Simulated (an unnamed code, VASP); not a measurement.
## Mn3GaC in two plane-wave programs

One calculation is typed for both programs; each brings its own data sets and cutoff. How far apart do they land? The cell comes out of the VASP series on this material, whose earlier steps may have relaxed, scaled or displaced it; both programs get it as it stands.

Calculated with the unnamed code; plane waves, with VASP 6.6.1 beside it; relaxation of cell and atoms at r2SCAN and relaxation of cell and atoms at r2SCAN with rVV10.

## (1) Set-up

The structure is tetragonal, space group P4/mmm (No. 123). The conventional cell has a = 4.021 Å, b = 4.021 Å, c = 3.996 Å, α = 90.00°, β = 90.00°, γ = 90.00°. Ga has 12 Mn at 2.83 to 2.84 Å nearest. Nearest to Mn lie 2 C at 2.01 Å and 8 Mn at 2.83 to 2.84 Å and 4 Ga at 2.83 Å. Nearest to Mn lie 2 C at 2.00 Å and 8 Mn at 2.83 Å and 4 Ga at 2.84 Å. Nearest to C lie 6 Mn at 2.00 to 2.01 Å. Farther neighbours are not listed.

Structure file:

```cif
data_structure
_symmetry_space_group_name_H-M 'P4/mmm'
_symmetry_Int_Tables_number 123
_cell_length_a 4.0214
_cell_length_b 4.0214
_cell_length_c 3.9958
_cell_angle_alpha 90.000
_cell_angle_beta 90.000
_cell_angle_gamma 90.000
_cell_volume 64.62
loop_
_atom_site_label
_atom_site_type_symbol
_atom_site_symmetry_multiplicity
_atom_site_Wyckoff_symbol
_atom_site_fract_x
_atom_site_fract_y
_atom_site_fract_z
_atom_site_occupancy
Ga1 Ga 1 a 0.00000 0.00000 0.00000 1
Mn1 Mn 2 e 0.50000 0.00000 0.50000 1
Mn2 Mn 1 c 0.50000 0.50000 0.00000 1
C1 C 1 d 0.50000 0.50000 0.50000 1
```

## (2) VASP: relaxation of cell and atoms, r2SCAN

The relaxed volume is the usual yardstick between codes: its relative difference is about their pressure difference at one cell divided by the bulk modulus.

Lines of VASP's logs that name or quote its potential files are left out.

INCAR

```
SYSTEM = Mn3GaC
PREC = Accurate
ENCUT = 520
EDIFF = 1E-06
NELM = 100
ISMEAR = 1
SIGMA = 0.15
LREAL = .FALSE.
ALGO = Normal
METAGGA = R2SCAN
LASPH = .TRUE.
NBANDS = 37
ISPIN = 2
MAGMOM = 0 4 -4 4 0
LMAXMIX = 4
LORBIT = 11
LWAVE = .FALSE.
LCHARG = .FALSE.
KPAR = 4
IBRION = 2
NSW = 50
ISIF = 3
EDIFFG = -0.004
```

POSCAR

```
Mn3GaC
1.0
    4.0213868341      0.0000000000      0.0000000000
    0.0000000000      3.9958027941      0.0000000000
    0.0000000000      0.0000000000      4.0213868341
Ga Mn C
1 3 1
Direct
    0.0000000000      0.0000000000      0.0000000000
    0.5000000000      0.5000000000      0.0000000000
    0.5000000000      0.0000000000      0.5000000000
    0.0000000000      0.5000000000      0.5000000000
    0.5000000000      0.5000000000      0.5000000000
```

KPOINTS

```
Automatic mesh
0
Gamma
8 8 8
0 0 0
```

Potentials, in the order of the species: Ga_d, Mn_pv and C (PBE family, release 64).

Run with:

```sh
$ mpirun -np 4 vasp_std
```

Numbers of over 12 decimals in the logs are rounded to 6 here.

Log:

```text
[banner, memory and clock lines left out]
running    4 mpi-ranks, on    1 nodes
 distrk:  each k-point on    1 cores,    4 groups
 distr:  one band on    1 cores,    1 groups

 POSCAR found type information on POSCAR GaMnC
 POSCAR found :  3 types and       5 ions
|                                                                             |
|               ----> ADVICE to this user running VASP <----                  |
|                                                                             |
|     You enforced a specific xc type in the INCAR file but a different       |
|     [... a line on the potential file left out ...]
|     I HOPE YOU KNOW WHAT YOU ARE DOING!                                     |
|                                                                             |

 LDA part: xc-table for (None), standard interpolation
 POSCAR, INCAR and KPOINTS ok, starting setup
 FFT: planning ... GRIDC
 FFT: planning ... GRID_SOFT
 FFT: planning ... GRID
 WAVECAR not read
 entering main loop
       N       E                     dE             d eps       ncg     rms          rms(c)
DAV:   1     0.610315342268E+03    0.61032E+03   -0.31899E+04 12272   0.241E+03
DAV:   2    -0.125460600397E+02   -0.62286E+03   -0.60196E+03 11120   0.614E+02
DAV:   3    -0.786184554100E+02   -0.66072E+02   -0.63919E+02 12296   0.189E+02
DAV:   4    -0.818002034131E+02   -0.31817E+01   -0.31472E+01 13166   0.408E+01
DAV:   5    -0.818910994525E+02   -0.90896E-01   -0.90817E-01 13433   0.696E+00    0.293E+01
DAV:   6    -0.671672850479E+02    0.14724E+02   -0.74171E+01 13251   0.753E+01    0.225E+01
DAV:   7    -0.662817126005E+02    0.88557E+00   -0.12351E+01 11934   0.324E+01    0.942E+00
DAV:   8    -0.664620839867E+02   -0.18037E+00   -0.10844E+00 12796   0.584E+00    0.560E+00
DAV:   9    -0.665171305479E+02   -0.55047E-01   -0.48785E-01 12853   0.689E+00    0.444E+00
DAV:  10    -0.664537873211E+02    0.63343E-01   -0.23833E-01 12946   0.463E+00    0.987E-01
DAV:  11    -0.664608245454E+02   -0.70372E-02   -0.21830E-02 12237   0.102E+00    0.233E-01
DAV:  12    -0.664610326580E+02   -0.20811E-03   -0.43611E-03 13158   0.374E-01    0.161E-01
DAV:  13    -0.664611098714E+02   -0.77213E-04   -0.57199E-04 11991   0.169E-01    0.908E-02
DAV:  14    -0.664610724886E+02    0.37383E-04   -0.99915E-05 14387   0.703E-02    0.494E-02
DAV:  15    -0.664610479940E+02    0.24495E-04   -0.37058E-05 12247   0.451E-02    0.130E-02
DAV:  16    -0.664610446269E+02    0.33671E-05   -0.54209E-06 10822   0.217E-02    0.391E-03
DAV:  17    -0.664610425556E+02    0.20713E-05   -0.49431E-07  5891   0.543E-03    0.184E-03
DAV:  18    -0.664610414786E+02    0.10770E-05   -0.16834E-07  5740   0.341E-03    0.100E-03
DAV:  19    -0.664610418712E+02   -0.39266E-06   -0.55740E-08  5675   0.186E-03
   1 F= -.66461042E+02 E0= -.66460431E+02  d E =-.664610E+02  mag=     3.6310
 curvature:   0.00 expect dE= 0.000E+00 dE for cont linesearch  0.000E+00
 trial: gam= 0.00000 g(F)=  0.000E+00 g(S)=  0.971E-05 ort = 0.000E+00 (trialstep = 0.100E+01)
 search vector abs. value=  0.971E-05
 bond charge predicted
       N       E                     dE             d eps       ncg     rms          rms(c)
DAV:   1    -0.664613094087E+02   -0.26793E-03   -0.38670E-03 11958   0.691E-01    0.152E-01
DAV:   2    -0.664610716354E+02    0.23777E-03   -0.14201E-03 11939   0.391E-01    0.140E-01
DAV:   3    -0.664610494304E+02    0.22205E-04   -0.14737E-04 12011   0.129E-01    0.393E-02
DAV:   4    -0.664610429333E+02    0.64971E-05   -0.54760E-05 13252   0.712E-02    0.312E-02
DAV:   5    -0.664610404511E+02    0.24822E-05   -0.18166E-05 12795   0.423E-02    0.133E-02
DAV:   6    -0.664610407151E+02   -0.26400E-06   -0.28642E-06 10006   0.149E-02
   2 F= -.66461041E+02 E0= -.66460437E+02  d E =0.115620E-05  mag=     3.6326
 trial-energy change:    0.000001  1 .order    0.000003   -0.000010    0.000016
 step:   0.3835(harm=  0.3835)  dis= 0.00000  next Energy=   -66.461044 (dE=-0.186E-05)
 bond charge predicted
       N       E                     dE             d eps       ncg     rms          rms(c)
DAV:   1    -0.664611377876E+02   -0.97337E-04   -0.14616E-03 11963   0.424E-01    0.939E-02
DAV:   2    -0.664610641838E+02    0.73604E-04   -0.54808E-04 11934   0.243E-01    0.869E-02
DAV:   3    -0.664610490275E+02    0.15156E-04   -0.56931E-05 11975   0.803E-02    0.243E-02
DAV:   4    -0.664610470835E+02    0.19440E-05   -0.20936E-05 13171   0.441E-02    0.191E-02
DAV:   5    -0.664610436725E+02    0.34110E-05   -0.67769E-06 11499   0.259E-02    0.805E-03
DAV:   6    -0.664610417866E+02    0.18859E-05   -0.97858E-07  6195   0.914E-03    0.245E-03
DAV:   7    -0.664610426216E+02   -0.83497E-06   -0.28475E-07  5550   0.452E-03
   3 F= -.66461043E+02 E0= -.66460435E+02  d E =-.750351E-06  mag=     3.6317
 curvature:  -0.19 expect dE=-0.707E-06 dE for cont linesearch -0.706E-06
 trial: gam=-0.23648 g(F)=  0.121E-64 g(S)=  0.368E-05 ort = 0.598E-05 (trialstep = 0.877E+00)
 search vector abs. value=  0.140E-05
 reached required accuracy - stopping structural energy minimisation
```

OUTCAR, selected parts (step 2):

```text
ion  position               nearest neighbor table
   1  0.000  0.000  0.000-   2 2.83   4 2.83   4 2.83   2 2.83   4 2.83   4 2.83   2 2.83   2 2.83
                             3 2.84   3 2.84   3 2.84   3 2.84
   2  0.500  0.500  0.000-   5 2.01   5 2.01   1 2.83   3 2.83   3 2.83   1 2.83   3 2.83   3 2.83
                             1 2.83   1 2.83   4 2.84   4 2.84   4 2.84   4 2.84
   3  0.500  0.000  0.500-   5 2.00   5 2.00   2 2.83   2 2.83   2 2.83   4 2.83   4 2.83   2 2.83
                             4 2.83   4 2.83   1 2.84   1 2.84   1 2.84   1 2.84
   4  0.000  0.500  0.500-   5 2.01   5 2.01   1 2.83   1 2.83   1 2.83   3 2.83   1 2.83   3 2.83
                             3 2.83   3 2.83   2 2.84   2 2.84   2 2.84   2 2.84
   5  0.500  0.500  0.500-   3 2.00   3 2.00   4 2.01   2 2.01   2 2.01   4 2.01

  LATTYP: Found a simple tetragonal cell.
 ALAT       =     4.0213868341
 C/A-ratio  =     0.9936380057

 Subroutine GETGRP returns: Found 16 space group operations
 (whereof 16 operations were pure point group operations)

The static configuration has the point symmetry D_4h.

 Found     75 irreducible k-points:

   k-points           NKPTS =     75   k-points in BZ     NKDIM =     75   number of bands    NBANDS=     37

   dimension x,y,z NGX =    30 NGY =   30 NGZ =   30
   dimension x,y,z NGXF=    60 NGYF=   60 NGZF=   60

   ENCUT  =  520.0 eV  38.22 Ry    6.18 a.u.   7.48  7.43  7.48*2*pi/ulx,y,z

   NELECT =      56.0000    total number of electrons

 k-points in reciprocal lattice and weights: Automatic mesh
   0.00000000  0.00000000  0.00000000       0.002
   0.12500000  0.00000000  0.00000000       0.008
   0.25000000  0.00000000  0.00000000       0.008
   0.37500000  0.00000000  0.00000000       0.008
   0.50000000  0.00000000  0.00000000       0.004
   0.00000000  0.12500000  0.00000000       0.004
   0.12500000  0.12500000  0.00000000       0.016
   0.25000000  0.12500000  0.00000000       0.016
   0.37500000  0.12500000  0.00000000       0.016
[...]
0.50000000  0.37500000  0.50000000       0.004
   0.50000000  0.50000000  0.50000000       0.002

 average (electrostatic) potential at core
       1 -67.0891       2 -72.3157       3 -72.2796       4 -72.3157       5 -48.5645

 E-fermi :   7.8270

 spin component 1
 k-point     1 :       0.0000    0.0000    0.0000
  band No.  band energies     occupation
    ...
     25       5.2330      1.00000
     26       5.2330      1.00000
     27       5.6852      1.00000
     28       6.0376      1.00000
     29       7.2684      1.00000
     30       8.4427     -0.00000
     31       9.2835     -0.00000
     32       9.8218     -0.00000
     33       9.8218     -0.00000
     34      10.3648     -0.00000
    ...

 k-point     2 :       0.1250    0.0000    0.0000
  band No.  band energies     occupation
    ...
     25       5.1957      1.00000
     26       5.5850      1.00000
     27       5.6931      1.00000
     28       6.2658      1.00000
     29       7.3944      1.00018
     30       8.5933     -0.00000
     31       8.9513     -0.00000
     32       9.6235     -0.00000
     33       9.7166     -0.00000
     34       9.8167     -0.00000
    ...

 k-point     3 :       0.2500    0.0000    0.0000
  band No.  band energies     occupation
    ...
     25       5.0938      1.00000
     26       5.4402      1.00000
     27       6.2850      1.00000
     28       6.7525      1.00000
     29       7.3641      1.00006
     30       8.4670     -0.00000
     31       8.9845     -0.00000
     32       9.2155     -0.00000
     33       9.2937     -0.00000
     34       9.8044     -0.00000
    ...

 k-point     4 :       0.3750    0.0000    0.0000
  band No.  band energies     occupation
    ...
     25       4.9628      1.00000
     26       5.1362      1.00000
     27       7.0600      1.00000
     28       7.2593      1.00000
     29       7.2675      1.00000
     30       8.0603     -0.02515
     31       8.6676     -0.00000
     32       9.2057     -0.00000
     33       9.2637     -0.00000
     34       9.7922     -0.00000
    ...

 k-point     5 :       0.5000    0.0000    0.0000
  band No.  band energies     occupation
    ...
     26       4.9978      1.00000
     27       7.2354      1.00000
     28       7.6138      1.03095
     29       7.6329      1.03478
     30       7.7429      0.90167
     31       8.1966     -0.00136
     32       9.2095     -0.00000
     33       9.3448     -0.00000
     34       9.7871     -0.00000
     35      12.0567      0.00000
    ...

 k-point     6 :       0.0000    0.1250    0.0000
  band No.  band energies     occupation
    ...
     25       5.2379      1.00000
     26       5.2379      1.00000
     27       5.6866      1.00000
     28       6.0377      1.00000
     29       6.8464      1.00000
     30       8.3634     -0.00000
     31       9.2633     -0.00000
     32       9.8402     -0.00000
     33       9.8402     -0.00000
     34      10.2611     -0.00000
    ...

  Total        0.0131639      0.0059384      0.0131639     -0.0000000     -0.0000000      0.0000000
  in kB        0.3263286      0.1472116      0.3263286     -0.0000000     -0.0000000      0.0000000
  external PRESSURE =       0.2666229 kB  Pullay stress =       0.0000000 kB

  energy-cutoff  :      520.00
  volume of cell :       64.63
      direct lattice vectors                 reciprocal lattice vectors
     4.021706170  0.000000000  0.000000000     0.248650686  0.000000000 -0.000000000
    -0.000000000  3.995939303 -0.000000000    -0.000000000  0.250254051 -0.000000000
     0.000000000  0.000000000  4.021706170    -0.000000000  0.000000000  0.248650686

 POSITION                                       TOTAL-FORCE (eV/Angst)
 -----------------------------------------------------------------------------------
      0.00000      0.00000      0.00000         0.000000     -0.000000      0.000000
      2.01085      1.99797     -0.00000         0.000000     -0.000000      0.000000
      2.01085      0.00000      2.01085         0.000000     -0.000000      0.000000
     -0.00000      1.99797      2.01085        -0.000000     -0.000000      0.000000
      2.01085      1.99797      2.01085         0.000000      0.000000      0.000000
 -----------------------------------------------------------------------------------
    total drift:                                0.000000      0.000000     -0.000000

  FREE ENERGIE OF THE ION-ELECTRON SYSTEM (eV)
  ---------------------------------------------------
  free  energy   TOTEN  =       -66.4610426216 eV

  energy  without entropy=      -66.4592188292  energy(sigma->0) =      -66.46043469

 reached required accuracy - stopping structural energy minimisation

 total charge
# of ion       s       p       d       tot
------------------------------------------
    1        0.883   0.777   9.957  11.618
    2        0.324   6.309   5.025  11.658
    3        0.320   6.322   5.040  11.682
    4        0.324   6.309   5.025  11.658
    5        0.891   1.581   0.000   2.471
--------------------------------------------------
tot          2.741  21.298  25.047  49.087

 magnetization (x)
# of ion       s       p       d       tot
------------------------------------------
    1       -0.005  -0.087   0.008  -0.084
    2        0.044   0.036   3.468   3.548
    3       -0.051  -0.039  -3.288  -3.378
    4        0.044   0.036   3.468   3.548
    5       -0.009  -0.050   0.000  -0.059
--------------------------------------------------
tot          0.023  -0.103   3.656   3.576

[... 6 further parts left out ...]
```

CONTCAR:

```
Mn3GaC
   1.00000000000000
     4.0217061704275459    0.0000000000000000    0.0000000000000000
    -0.0000000000000000    3.9959393027087251   -0.0000000000000000
     0.0000000000000000    0.0000000000000000    4.0217061704275459
  Ga              Mn              C
     1     3     1
Direct
     0.0000000000000000    0.0000000000000000    0.0000000000000000
     0.5000000000000000    0.5000000000000000    0.0000000000000000
     0.5000000000000000    0.0000000000000000    0.5000000000000000
     0.0000000000000000    0.5000000000000000    0.5000000000000000
     0.5000000000000000    0.5000000000000000    0.5000000000000000
```

The magnetic state follows from one typed start and may not be the lowest. SCAN-type functionals tend to overstate the moments of itinerant magnets. The PAW data sets were made with PBE, which is usual practice but a small mismatch for other functionals. The run keeps the 16 symmetry operations of its start, so it cannot find a distortion of lower symmetry.

(Continued in part 2 of 3.)

[Lines on the potential files, build, host, timing and source positions are cut from VASP's logs without a mark.]

[Logs are printed without paths, hosts, clocks, repeated set-up lines and the standing remarks that a program may print on its own settings, such as how far it seeks lower states.]

[Hosts, paths, dates, database ids (printed as entryN), source tags and the programs' standing remarks are cut or masked in the printed files.]
